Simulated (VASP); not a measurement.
# BrNO (P2_1/c) in VASP: further runs

Aim: see how the results for BrNO move with the level of theory and the settings. Levels: PBE-based screened hybrid with 35 % exact exchange, PBE-based screened hybrid with 60 % exact exchange, PBE-based screened hybrid with 75 % exact exchange. Tasks: single point.

All numbers are computed with VASP 6.6.1; they aren't measurements. Logs are shortened: lines on timing, memory, paths and dates and some standing lists are left out, and cuts for length are marked.

### 1 The cell of the first run

It takes space group P2_1/c (No. 14, monoclinic). Conventional cell: a = 6.493 Å, b = 6.262 Å, c = 7.954 Å, α = 90.00°, β = 124.54°, γ = 90.00°. Br (site symmetry 1) has 2 N at 2.45 to 2.59 Å and 4 O at 3.07 to 3.38 Å within 3.4 Å. Within 1.5 Å of N (site symmetry 1) lie 1 O at 1.13 Å. Within 1.5 Å of O (site symmetry 1) lie 1 N at 1.13 Å.

### 2 Single point, PBE-based screened hybrid with 35 % exact exchange

The input, POSCAR:

```
BrNO
1.0
    6.4928680000      0.0000000000      0.0000000000
    0.0000000000      6.2616190000      0.0000000000
   -4.5099260000      0.0000000000      6.5524000000
Br N O
4 4 4
Direct
    0.8149301451      0.6530081721      0.0693035010
    0.1850698549      0.1530081721      0.4306964990
    0.1850698549      0.3469918279      0.9306964990
    0.8149301451      0.8469918279      0.5693035010
    0.7535491535      0.1760575919      0.3784998518
    0.2464508465      0.6760575919      0.1215001482
    0.2464508465      0.8239424081      0.6215001482
    0.7535491535      0.3239424081      0.8784998518
    0.7293037313      0.3212916127      0.4494705311
    0.2706962687      0.8212916127      0.0505294689
    0.2706962687      0.6787083873      0.5505294689
    0.7293037313      0.1787083873      0.9494705311
```

The input, INCAR.step1:

```
SYSTEM = BrNO
ALGO = Normal
EDIFF = 1E-5
ENCUT = 520
GGA = PE
GGA_COMPAT = .FALSE.
ISIF = 2
ISMEAR = 0
LASPH = .TRUE.
LCHARG = .FALSE.
LREAL = .FALSE.
LUSENCCL = .FALSE.
LWAVE = .TRUE.
NBANDS = 48
NELM = 120
PREC = Accurate
SIGMA = 0.01
```

The input, INCAR.step2:

```
SYSTEM = BrNO
AEXX = 0.35
ALGO = Normal
EDIFF = 1E-6
ENCUT = 520
GGA = PE
GGA_COMPAT = .FALSE.
HFSCREEN = 0.2078
ISIF = 2
ISMEAR = 0
ISTART = 1
LASPH = .TRUE.
LCHARG = .FALSE.
LHFCALC = .TRUE.
LREAL = .FALSE.
LUSENCCL = .FALSE.
LWAVE = .FALSE.
NBANDS = 48
NELM = 120
PREC = Accurate
PRECFOCK = Fast
SIGMA = 0.01
```

The input, KPOINTS:

```
k-points
0
G
  2 2 2
  0 0 0
```

Potentials or basis: VASP PAW PBE potentials, release 64 (Br, N, O).

Run with:

```
$ cat potpaw_PBE.64/Br/POTCAR potpaw_PBE.64/N/POTCAR potpaw_PBE.64/O/POTCAR > POTCAR
$ cp INCAR.step1 INCAR
$ mpirun -np 1 vasp_std > vasp.out
$ cp INCAR.step2 INCAR
$ mpirun -np 1 vasp_std > vasp.out
```

OUTCAR:

```text
SYSTEM = BrNO
   AEXX = 0.35
   EDIFF = 1E-6
   ENCUT = 520
   GGA = PE
   HFSCREEN = 0.2078
   ISIF = 2
   ISMEAR = 0
   ISTART = 1
   LASPH = .TRUE.
   LHFCALC = .TRUE.
   LREAL = .FALSE.
   NELM = 120
   PREC = Accurate
   PRECFOCK = Fast

 ion  position               nearest neighbor table
   1  0.815  0.653  0.069-
   2  0.185  0.153  0.431-
   3  0.185  0.347  0.931-
   4  0.815  0.847  0.569-
   5  0.754  0.176  0.378-   9 1.13
   6  0.246  0.676  0.122-  10 1.13
   7  0.246  0.824  0.622-  11 1.13
   8  0.754  0.324  0.878-  12 1.13
   9  0.729  0.321  0.449-   5 1.13
  10  0.271  0.821  0.051-   6 1.13
  11  0.271  0.679  0.551-   7 1.13
  12  0.729  0.179  0.949-   8 1.13

  LATTYP: Found a simple monoclinic cell.
 ALAT       =     6.4928680000
 B/A-ratio  =     0.9643841520
 C/A-ratio  =     1.0543684264
 COS(beta)  =    -0.2896550106

  Lattice vectors:

 A1 = (   6.4928680000,   0.0000000000,   0.0000000000)
 A2 = (   0.0000000000,  -6.2616190000,   0.0000000000)
 A3 = (  -1.9829420000,   0.0000000000,  -6.5524000000)

Analysis of symmetry for initial positions (statically):
=====================================================================
 Subroutine PRICEL returns:
 Original cell was already a primitive cell.

 Routine SETGRP: Setting up the symmetry group for a
 simple monoclinic supercell.

 Subroutine GETGRP returns: Found  4 space group operations
 (whereof  2 operations were pure point group operations)
 out of a pool of  4 trial point group operations.

The static configuration has the point symmetry S_2 .
 The point group associated with its full space group is C_2h.

Analysis of symmetry for dynamics (positions and initial velocities):
=====================================================================
 Subroutine PRICEL returns:
 Original cell was already a primitive cell.

 Routine SETGRP: Setting up the symmetry group for a
 simple monoclinic supercell.

 Subroutine GETGRP returns: Found  4 space group operations
 (whereof  2 operations were pure point group operations)
 out of a pool of  4 trial point group operations.

The dynamic configuration has the point symmetry S_2 .
 The point group associated with its full space group is C_2h.

 Subroutine INISYM returns: Found  4 space group operations
 (whereof  2 operations are pure point group operations),
 and found     1 'primitive' translations

----------------------------------------------------------------------------------------

                                     Primitive cell

  volume of cell :     266.3935

  direct lattice vectors                    reciprocal lattice vectors
     6.492868000  0.000000000  0.000000000     0.154015144 -0.000000000  0.106006487
     0.000000000  6.261619000  0.000000000     0.000000000  0.159703106 -0.000000000
    -4.509926000  0.000000000  6.552400000     0.000000000  0.000000000  0.152615835

  length of vectors
     6.492868000  6.261619000  7.954456505     0.186970692  0.159703106  0.152615835

  position of ions in fractional coordinates (direct lattice)
     0.814930145  0.653008172  0.069303501
     0.185069855  0.153008172  0.430696499
     0.185069855  0.346991828  0.930696499
     0.814930145  0.846991828  0.569303501
     0.753549154  0.176057592  0.378499852
     0.246450846  0.676057592  0.121500148
     0.246450846  0.823942408  0.621500148
     0.753549154  0.323942408  0.878499852
     0.729303731  0.321291613  0.449470531
     0.270696269  0.821291613  0.050529469
     0.270696269  0.678708387  0.550529469
     0.729303731  0.178708387  0.949470531

  ion indices of the primitive-cell ions
   primitive index   ion index
                 1           1
                 2           2
                 3           3
                 4           4
                 5           5
                 6           6
                 7           7
                 8           8
                 9           9
                10          10
                11          11
                12          12

----------------------------------------------------------------------------------------

 KPOINTS: k-points

Automatic generation of k-mesh.
 Grid dimensions read from file:
 generate k-points for:    2    2    2

 Generating k-lattice:

  Cartesian coordinates                     Fractional coordinates (reciprocal lattice)
     0.077007572 -0.000000000  0.053003243     0.500000000  0.000000000  0.000000000
     0.000000000  0.079851553 -0.000000000     0.000000000  0.500000000  0.000000000
     0.000000000  0.000000000  0.076307918     0.000000000  0.000000000  0.500000000

  Length of vectors
     0.093485346  0.079851553  0.076307918

  Shift w.r.t. Gamma in fractional coordinates (k-lattice)
     0.000000000  0.000000000  0.000000000

 Subroutine IBZKPT returns following result:
 ===========================================

 Found      8 irreducible k-points:

 Following reciprocal coordinates:
            Coordinates               Weight
  0.000000  0.000000  0.000000      1.000000
  0.500000  0.000000  0.000000      1.000000
  0.000000  0.500000  0.000000      1.000000
  0.500000  0.500000  0.000000      1.000000
  0.000000  0.000000  0.500000      1.000000
  0.500000  0.000000  0.500000      1.000000
  0.000000  0.500000  0.500000      1.000000
  0.500000  0.500000  0.500000      1.000000
   k-points           NKPTS =      8   k-points in BZ     NKDIM =      8   number of bands    NBANDS=     48
   number of dos      NEDOS =    301   number of ions     NIONS =     12
   total plane-waves  NPLWV = 138240
   dimension x,y,z NGX =    48 NGY =   48 NGZ =   60
   dimension x,y,z NGXF=    96 NGYF=   96 NGZF=  120
   ions per type =               4   4   4
   NGX,Y,Z   is equivalent  to a cutoff of  12.29, 12.74, 12.54 a.u.
   NGXF,Y,Z  is equivalent  to a cutoff of  24.58, 25.49, 25.08 a.u.
 SYSTEM =  BrNO
   PREC   = accura    normal or accurate (medium, high low for compatibility)
   ISTART =      1    job   : 0-new  1-cont  2-samecut
   ICHARG =      0    charge: 1-file 2-atom 10-const
   ISPIN  =      1    spin polarized calculation?
   LNONCOLLINEAR =      F non collinear calculations
   LSORBIT =      F    spin-orbit coupling
   LASPH  =      T    aspherical Exc in radial PAW
   ENCUT  =  520.0 eV  38.22 Ry    6.18 a.u.  12.07 11.64 14.79*2*pi/ulx,y,z
   NELM   =    120;   NELMIN=  2; NELMDL=  0     # of ELM steps
   EDIFF  = 0.1E-05   stopping-criterion for ELM
   LREAL  =      F    real-space projection
   EDIFFG = 0.1E-04   stopping-criterion for IOM
   NSW    =      0    number of steps for IOM
   IBRION =     -1    ionic relax: 0-MD 1-quasi-New 2-CG
   NFREE  =      0    steps in history (QN), initial steepest desc. (CG)
   ISIF   =      2    stress and relaxation
   ISYM   =      3    0-nonsym 1-usesym 2-fastsym
   POTIM  = 0.5000    time-step for ionic-motion
   TEBEG  =    0.0;   TEEND  =   0.0 temperature during run
   PSTRESS=    0.0 pullay stress
   NELECT =      72.0000    total number of electrons
   NUPDOWN=      -1.0000    fix difference up-down
   EMIN   =  10.00;   EMAX   =-10.00  energy-range for DOS
   EFERMI =   0.00;   METHOD = LEGACY
   ISMEAR =     0;   SIGMA  =   0.01  broadening in eV -4-tet -1-fermi 0-gaus
   EFERMI_NEDOS =   21; number of points for ismear=-14 and -15
   IALGO  =     38    algorithm
   IMIX   =      1    mixing-type and parameters
     AMIX     =   0.40;   BMIX     =  1.00
     AMIX_MAG =   1.60;   BMIX_MAG =  1.00
  volume/ion in A,a.u.               =      22.20       149.81
  Fermi-wavevector in a.u.,A,eV,Ry     =   1.058468  2.000215 15.243353  1.120355
  Thomas-Fermi vector in A             =   2.193779
   LORBIT       =      0    0 simple, 1 ext, 2 COOP (PROOUT), +10 PAW based schemes
   GGA     = PE    functional components
   LHFCALC =     T    Hartree Fock is set to
   PRECFOCK=fast      Normal, Fast or Accurate (Low or Medium for compatibility)
   ENCUT4O =  -1.0   cutoff for four orbital integrals eV
   NKREDX  =     1    reduce k-point grid by
   NKREDY  =     1    reduce k-point grid by
   NKREDZ  =     1    reduce k-point grid by
   AEXX    =    0.3500 exact exchange contribution
   HFSCREEN=    0.2078 screening length (either q_TF or 0.3 A-1)
   HFSCREENC=   0.2078 screening length for correlation (either q_TF or 0.3 A-1)
   ENCUTFOCK=  -1.0 apply spherical cutoff to Coloumb kernel
   IVDW    =     0    specifies the selected vdW correction
   LEPSILON=     F    determine dielectric tensor
   LRPA    =     F    only Hartree local field effects (RPA)
 non-spin polarized calculation
 Gauss-broadening in eV      SIGMA  =   0.01
  energy-cutoff  :      520.00
  volume of cell :      266.39
 maximum number of plane-waves:      7208
  NGX = 28; NGY = 28; NGZ = 36

 number of electron      72.0000007 magnetization

 Free energy of the ion-electron system (eV)
  ---------------------------------------------------
  ext. energy  EPLUGINS =         0.00000000
  ---------------------------------------------------
  free energy    TOTEN  =       -81.63332487 eV

  energy without entropy =      -81.63332487  energy(sigma->0) =      -81.63332487

 E-fermi :  -1.8435     XC(G=0):  -6.0066

 val. band max:       -1.9293553710   @ k =   0.0000   0.0000   0.0000
 cond. band min:       1.0388999859   @ k =   0.0000   0.0000   0.0000
 fundamental gap:      2.9682553569
 Fermi energy:        -1.8435013770

 k-point     1 :       0.0000    0.0000    0.0000
  band No.  band energies     occupation
      1     -32.7510      2.00000
      2     -32.7376      2.00000
      3     -32.7353      2.00000
      4     -32.7343      2.00000
      5     -17.0111      2.00000
      6     -16.9543      2.00000
[... 40 lines left out ...]
     47       8.1183      0.00000
     48       8.2260      0.00000

 k-point     2 :       0.5000    0.0000    0.0000
  band No.  band energies     occupation
      1     -32.7446      2.00000
      2     -32.7436      2.00000
      3     -32.7406      2.00000
      4     -32.7293      2.00000
      5     -17.0041      2.00000
      6     -16.9329      2.00000
[... 40 lines left out ...]
     47       7.9896      0.00000
     48       8.6476      0.00000

 k-point     3 :       0.0000    0.5000    0.0000
  band No.  band energies     occupation
      1     -32.7443      2.00000
      2     -32.7443      2.00000
      3     -32.7346      2.00000
      4     -32.7346      2.00000
      5     -17.0691      2.00000
      6     -17.0691      2.00000
[... 40 lines left out ...]
     47       8.4350      0.00000
     48       8.4350      0.00000

 k-point     4 :       0.5000    0.5000    0.0000
  band No.  band energies     occupation
      1     -32.7441      2.00000
      2     -32.7441      2.00000
      3     -32.7349      2.00000
      4     -32.7349      2.00000
      5     -17.0675      2.00000
      6     -17.0675      2.00000
[... 40 lines left out ...]
     47       8.4324      0.00000
     48       8.4324      0.00000

 k-point     5 :       0.0000    0.0000    0.5000
  band No.  band energies     occupation
      1     -32.7440      2.00000
      2     -32.7440      2.00000
      3     -32.7350      2.00000
      4     -32.7350      2.00000
      5     -16.9830      2.00000
      6     -16.9830      2.00000
[... 40 lines left out ...]
     47       8.5382      0.00000
     48       8.5382      0.00000

 k-point     6 :       0.5000    0.0000    0.5000
  band No.  band energies     occupation
      1     -32.7439      2.00000
      2     -32.7439      2.00000
      3     -32.7353      2.00000
      4     -32.7353      2.00000
      5     -16.9679      2.00000
      6     -16.9679      2.00000
[... 40 lines left out ...]
     47       7.6558      0.00000
     48       7.6558      0.00000

 k-point     7 :       0.0000    0.5000    0.5000
  band No.  band energies     occupation
      1     -32.7404      2.00000
      2     -32.7404      2.00000
      3     -32.7385      2.00000
      4     -32.7385      2.00000
      5     -17.0687      2.00000
      6     -17.0687      2.00000
[... 40 lines left out ...]
     47       8.2834      0.00000
     48       8.2834      0.00000

 k-point     8 :       0.5000    0.5000    0.5000
  band No.  band energies     occupation
      1     -32.7405      2.00000
      2     -32.7405      2.00000
      3     -32.7385      2.00000
      4     -32.7385      2.00000
      5     -17.0599      2.00000
      6     -17.0599      2.00000
[... 40 lines left out ...]
     47       8.0777      0.00000
     48       8.0777      0.00000

------------------------ aborting loop because EDIFF is reached ----------------------------------------

  FORCE on cell =-STRESS in cart. coord.  units (eV):
  Direction    XX          YY          ZZ          XY          YZ          ZX
  --------------------------------------------------------------------------------------
  -------------------------------------------------------------------------------------
  Total       -1.2492156     -5.8847520     -0.3585058      0.0000000      0.0000000      1.7888035
  in kB       -7.5131898    -35.3928172     -2.1561710      0.0000000      0.0000000     10.7584472
  external PRESSURE =     -15.0207260 kB  Pullay stress =       0.0000000 kB

 VOLUME and BASIS-vectors are now :
 -----------------------------------------------------------------------------
  energy-cutoff  :      520.00
  volume of cell :      266.39
      direct lattice vectors                 reciprocal lattice vectors
     6.492868000  0.000000000  0.000000000     0.154015144 -0.000000000  0.106006487
     0.000000000  6.261619000  0.000000000     0.000000000  0.159703106 -0.000000000
    -4.509926000  0.000000000  6.552400000     0.000000000  0.000000000  0.152615835

 POSITION                                       TOTAL-FORCE (eV/Angst)
 -----------------------------------------------------------------------------------
      4.97868      4.08889      0.45410         0.019852     -0.197073     -0.135632
     -0.74078      0.95808      2.82210        -0.019852     -0.197073      0.135632
     -2.99574      2.17273      6.09830        -0.019852      0.197073      0.135632
      2.72372      5.30354      3.73030         0.019852      0.197073     -0.135632
      3.18569      1.10241      2.48008        -0.868797      1.344815      0.825408
      1.05222      4.23322      0.79612         0.868797      1.344815     -0.825408
     -1.20275      5.15921      4.07232         0.868797     -1.344815     -0.825408
      0.93073      2.02840      5.75628        -0.868797     -1.344815      0.825408
      2.70819      2.01181      2.94511         0.844339     -1.563963     -0.757773
      1.52971      5.14262      0.33109        -0.844339     -1.563963      0.757773
     -0.72525      4.24981      3.60729        -0.844339      1.563963      0.757773
      0.45323      1.11900      6.22131         0.844339      1.563963     -0.757773
 -----------------------------------------------------------------------------------
    total drift:                                0.000000      0.000000      0.000000

  FREE ENERGIE OF THE ION-ELECTRON SYSTEM (eV)
  ---------------------------------------------------
  free  energy   TOTEN  =       -81.6333248691 eV

  energy  without entropy=      -81.6333248691  energy(sigma->0) =      -81.63332487
```

Wall time 13 min (1 × NVIDIA H100 80GB with 1 thread of AMD EPYC 7R13 (Zen 3), shared host); peak memory 1.4 GiB.

Results:

```yaml
Free_energy: -81.6333 eV
Pressure: -1.5 GPa
Largest_force: 1.932 eV/Å
Band_gap_on_the_k_mesh: 2.97 eV
```

Forces on the atoms (eV/Å):
```
Br   0.020 -0.197 -0.136
Br  -0.020 -0.197  0.136
Br  -0.020  0.197  0.136
Br   0.020  0.197 -0.136
N   -0.869  1.345  0.825
N    0.869  1.345 -0.825
N    0.869 -1.345 -0.825
N   -0.869 -1.345  0.825
O    0.844 -1.564 -0.758
O   -0.844 -1.564  0.758
O   -0.844  1.564  0.758
O    0.844  1.564 -0.758
```

Levels at points of the mesh, in eV from the valence-band top:
```tsv
k point	band 32	band 33	band 34	band 35	band 36	band 37	band 38	band 39	band 40	band 41
(0.00, 0.00, 0.00)	-0.43	-0.40	-0.37	-0.16	0.00	2.97	3.23	3.38	3.45	3.51
(0.50, 0.00, 0.00)	-0.90	-0.63	-0.32	-0.31	-0.05	3.05	3.19	3.52	3.60	3.72
(0.00, 0.50, 0.00)	-0.73	-0.42	-0.42	-0.02	-0.02	3.18	3.18	3.35	3.35	3.63
(0.50, 0.50, 0.00)	-0.85	-0.51	-0.51	-0.44	-0.44	3.14	3.14	3.53	3.53	3.96
(0.00, 0.00, 0.50)	-0.70	-0.40	-0.40	-0.08	-0.08	3.08	3.08	3.53	3.53	3.68
(0.50, 0.00, 0.50)	-0.72	-0.49	-0.49	-0.40	-0.40	3.08	3.08	3.60	3.60	3.75
(0.00, 0.50, 0.50)	-0.61	-0.52	-0.52	-0.11	-0.11	3.24	3.24	3.47	3.47	3.60
(0.50, 0.50, 0.50)	-0.86	-0.65	-0.65	-0.28	-0.28	3.10	3.10	3.68	3.68	3.73
```

Caveat: the k points lie up to 0.51 Å⁻¹ apart; the standard files for N, O and F lose accuracy on very short bonds; the PAW data sets were made with another functional, which shifts forces and pressure a little. A k mesh can miss the band edges.

(Part 1 of 2 ends here.)
